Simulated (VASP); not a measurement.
# ZnAg3 (Pm-3m) in VASP: a series of runs, part 2 of 2

VASP 6.6.1. The steps go on from the part before.

### Step 4. Relaxation of cell and atoms, r2SCAN

This run uses another cell than the first one, of 16.50 Å³/atom.

Input file POSCAR:

```
ZnAg3
1.0
    4.0413130000      0.0000000000      0.0000000000
    0.0000000000      4.0413130000      0.0000000000
    0.0000000000      0.0000000000      4.0413130000
Zn Ag
1 3
Direct
    0.0000000000      0.0000000000      0.0000000000
    0.0000000000      0.5000000000      0.5000000000
    0.5000000000      0.0000000000      0.5000000000
    0.5000000000      0.5000000000      0.0000000000
```

Input file INCAR.step1:

```
  PREC = Accurate
  ENCUT = 600
  ISMEAR = 1
  SIGMA = 0.1
  LREAL = False
  LASPH = True
  NELM = 100
  GGA = PE
  ALGO = Normal
  EDIFF = 1E-4
  LWAVE = True
  LCHARG = False
```

Input file INCAR.step2:

```
  PREC = Accurate
  ENCUT = 600
  EDIFF = 1E-6
  ISMEAR = 1
  SIGMA = 0.1
  LREAL = False
  LASPH = True
  NELM = 100
  ALGO = Normal
  ISIF = 3
  LWAVE = False
  LCHARG = False
  METAGGA = R2SCAN
  LMIXTAU = True
  IBRION = 2
  NSW = 60
  EDIFFG = -0.02
  ISTART = 1
```

Input file KPOINTS:

```
regular mesh
0
Gamma
  5 5 5
```

Potentials or basis: VASP PAW PBE potentials, release 64 (Zn, Ag).

On the command line:

```bash
> cat potpaw_PBE.64/Zn/POTCAR potpaw_PBE.64/Ag/POTCAR > POTCAR
> cp INCAR.step1 INCAR
> mpirun -np 1 vasp_std > vasp.out
> cp INCAR.step2 INCAR
> mpirun -np 1 vasp_std > vasp.out
```

OUTCAR:

```text
PREC = Accurate
   ENCUT = 600
   EDIFF = 1E-6
   ISMEAR = 1
   LREAL = False
   LASPH = True
   NELM = 100
   ISIF = 3
   METAGGA = R2SCAN
   IBRION = 2
   NSW = 60
   EDIFFG = -0.02
   ISTART = 1

 ion  position               nearest neighbor table
   1  0.000  0.000  0.000-   2 2.86   3 2.86   4 2.86   2 2.86   3 2.86   2 2.86   4 2.86   2 2.86
                             3 2.86   4 2.86   3 2.86   4 2.86
   2  0.000  0.500  0.500-   1 2.86   3 2.86   4 2.86   1 2.86   4 2.86   1 2.86   3 2.86   1 2.86
                             3 2.86   4 2.86   4 2.86   3 2.86
   3  0.500  0.000  0.500-   1 2.86   2 2.86   4 2.86   1 2.86   4 2.86   2 2.86   4 2.86   4 2.86
                             1 2.86   2 2.86   1 2.86   2 2.86
   4  0.500  0.500  0.000-   1 2.86   2 2.86   3 2.86   2 2.86   3 2.86   1 2.86   3 2.86   3 2.86
                             1 2.86   2 2.86   2 2.86   1 2.86

  LATTYP: Found a simple cubic cell.
 ALAT       =     4.0413130000

  Lattice vectors:

 A1 = (   4.0413130000,   0.0000000000,   0.0000000000)
 A2 = (   0.0000000000,   4.0413130000,   0.0000000000)
 A3 = (   0.0000000000,   0.0000000000,   4.0413130000)

Analysis of symmetry for initial positions (statically):
=====================================================================
 Subroutine PRICEL returns:
 Original cell was already a primitive cell.

 Routine SETGRP: Setting up the symmetry group for a
 simple cubic supercell.

 Subroutine GETGRP returns: Found 48 space group operations
 (whereof 48 operations were pure point group operations)
 out of a pool of 48 trial point group operations.

The static configuration has the point symmetry O_h .

Analysis of symmetry for dynamics (positions and initial velocities):
=====================================================================
 Subroutine PRICEL returns:
 Original cell was already a primitive cell.

 Routine SETGRP: Setting up the symmetry group for a
 simple cubic supercell.

 Subroutine GETGRP returns: Found 48 space group operations
 (whereof 48 operations were pure point group operations)
[... 100 lines left out ...]
   TEBEG  =    0.0;   TEEND  =   0.0 temperature during run
   PSTRESS=    0.0 pullay stress
   NELECT =      45.0000    total number of electrons
   NUPDOWN=      -1.0000    fix difference up-down
   EMIN   =  10.00;   EMAX   =-10.00  energy-range for DOS
   EFERMI =   0.00;   METHOD = LEGACY
   ISMEAR =     1;   SIGMA  =   0.10  broadening in eV -4-tet -1-fermi 0-gaus
   EFERMI_NEDOS =   21; number of points for ismear=-14 and -15
   IALGO  =     38    algorithm
   IMIX   =      4    mixing-type and parameters
     AMIX     =   0.40;   BMIX     =  1.00
     AMIX_MAG =   1.60;   BMIX_MAG =  1.00
  volume/ion in A,a.u.               =      16.50       111.35
  Fermi-wavevector in a.u.,A,eV,Ry     =   1.440865  2.722839 28.246931  2.076091
  Thomas-Fermi vector in A             =   2.559561
   LORBIT       =      0    0 simple, 1 ext, 2 COOP (PROOUT), +10 PAW based schemes
   METAGGA = R2SCAN    functional components
   LHFCALC =     F    Hartree Fock is set to
   AEXX    =    0.0000 exact exchange contribution
   IVDW    =     0    specifies the selected vdW correction
   LEPSILON=     F    determine dielectric tensor
   LRPA    =     F    only Hartree local field effects (RPA)
 conjugate gradient relaxation of ions
 non-spin polarized calculation
 Methfessel and Paxton  Order N= 1 SIGMA  =   0.10
  energy-cutoff  :      600.00
  volume of cell :       66.00
 maximum number of plane-waves:      2230
   NGX = 17   NGY = 17   NGZ = 17

--------------------------------------- Ionic step        1  -------------------------------------------

 number of electron      45.0000004 magnetization

 Free energy of the ion-electron system (eV)
  ---------------------------------------------------
  ext. energy  EPLUGINS =         0.00000000
  ---------------------------------------------------
  free energy    TOTEN  =       -73.09958324 eV

  energy without entropy =      -73.09990674  energy(sigma->0) =      -73.09969107

------------------------ aborting loop because EDIFF is reached ----------------------------------------

  FORCE on cell =-STRESS in cart. coord.  units (eV):
  Direction    XX          YY          ZZ          XY          YZ          ZX
  --------------------------------------------------------------------------------------
  -------------------------------------------------------------------------------------
  Total       -0.1522230     -0.1522230     -0.1522230     -0.0000000      0.0000000      0.0000000
  in kB       -3.6950772     -3.6950772     -3.6950772     -0.0000000      0.0000000      0.0000000
  external PRESSURE =      -3.6950772 kB  Pullay stress =       0.0000000 kB
[... 63 lines left out ...]
--------------------------------------- Ionic step        3  -------------------------------------------

 number of electron      45.0000008 magnetization

 Free energy of the ion-electron system (eV)
  ---------------------------------------------------
  ext. energy  EPLUGINS =         0.00000000
  ---------------------------------------------------
  free energy    TOTEN  =       -73.09989518 eV

  energy without entropy =      -73.10022712  energy(sigma->0) =      -73.10000582

 E-fermi :   7.2656     XC(G=0): -13.0014

 val. band max:        7.2004096792   @ k =   0.2000   0.2000   0.2000
 cond. band min:       7.7374724570   @ k =   0.2000   0.2000   0.2000
 fundamental gap:      0.5370627777
 Fermi energy:         7.2656007802

 k-point     1 :       0.0000    0.0000    0.0000
  band No.  band energies     occupation
      1      -1.5606      2.00000
      2      -0.5916      2.00000
      3      -0.5916      2.00000
      4      -0.4889      2.00000
      5      -0.4889      2.00000
      6      -0.4889      2.00000
[... 320 lines left out ...]
  FREE ENERGIE OF THE ION-ELECTRON SYSTEM (eV)
  ---------------------------------------------------
  free  energy   TOTEN  =       -73.0998951771 eV

  energy  without entropy=      -73.1002271157  energy(sigma->0) =      -73.10000582

 reached required accuracy - stopping structural energy minimisation
```

Wall time 2.5 min (1 thread of Intel Xeon 8259CL, shared host); peak memory 0.2 GiB.

Results:

```
Free energy                           : -73.0999 eV
Relaxed volume                        : 16.44 Å³/atom
Relaxed cell                          : a = 4.036 Å, b = 4.036 Å, c = 4.036 Å, α = 90.00°, β = 90.00°, γ = 90.00°
Space group after relaxing (to 0.1 Å) : Pm-3m (No. 221)
Energy gained by relaxing             : 0.1 meV/atom
Ionic steps                           : 3
Pressure after relaxing               : 0.0 GPa
Band gap on the k mesh                : zero (an odd number of electrons rules out a gap without spin polarisation)
```

Step by step:
| step | energy change (eV) | largest force (eV/Å) | pressure (GPa) | volume (Å³) |
| --- | --- | --- | --- | --- |
| 1 | 0.0000 | 0.0000 | -0.37 | 66.00 |
| 2 | -0.0002 | 0.0000 | 0.28 | 65.64 |
| 3 | -0.0003 | 0.0000 | 0.04 | 65.75 |

Final structure:
```
CELL_PARAMETERS angstrom
4.03618 0.00000 0.00000
0.00000 4.03618 0.00000
0.00000 0.00000 4.03618
ATOMIC_POSITIONS crystal
Zn 0.00000 0.00000 0.00000
Ag 0.00000 0.50000 0.50000
Ag 0.50000 0.00000 0.50000
Ag 0.50000 0.50000 0.00000
```

Caveat: the PAW data sets were made with another functional, which shifts forces and pressure a little.

### Step 5. Summary

| task | cell | k mesh | cutoff (eV) | gap on the mesh (eV) | pressure (GPa) |
| --- | --- | --- | --- | --- | --- |
| single point | a = 4.034 Å, 4 atoms | 5 × 5 × 5 | 520 | none | 0.2 |
| single point | a = 4.034 Å, 4 atoms | 6 × 6 × 6 | 520 | none | 0.2 |
| relaxation of cell and atoms | relaxed from a = 4.041 Å, 4 atoms | 5 × 5 × 5 | 600 | none | 0.0 |

Alike in all rows: level r2SCAN; potentials or basis VASP PAW PBE potentials, release 64 (Zn, Ag); no spin polarisation; smearing methfessel-paxton 0.1 eV.

Caveats: the PAW data sets were made with another functional, which shifts forces and pressure a little.

Absolute energies hang on the potentials; compare differences alone.
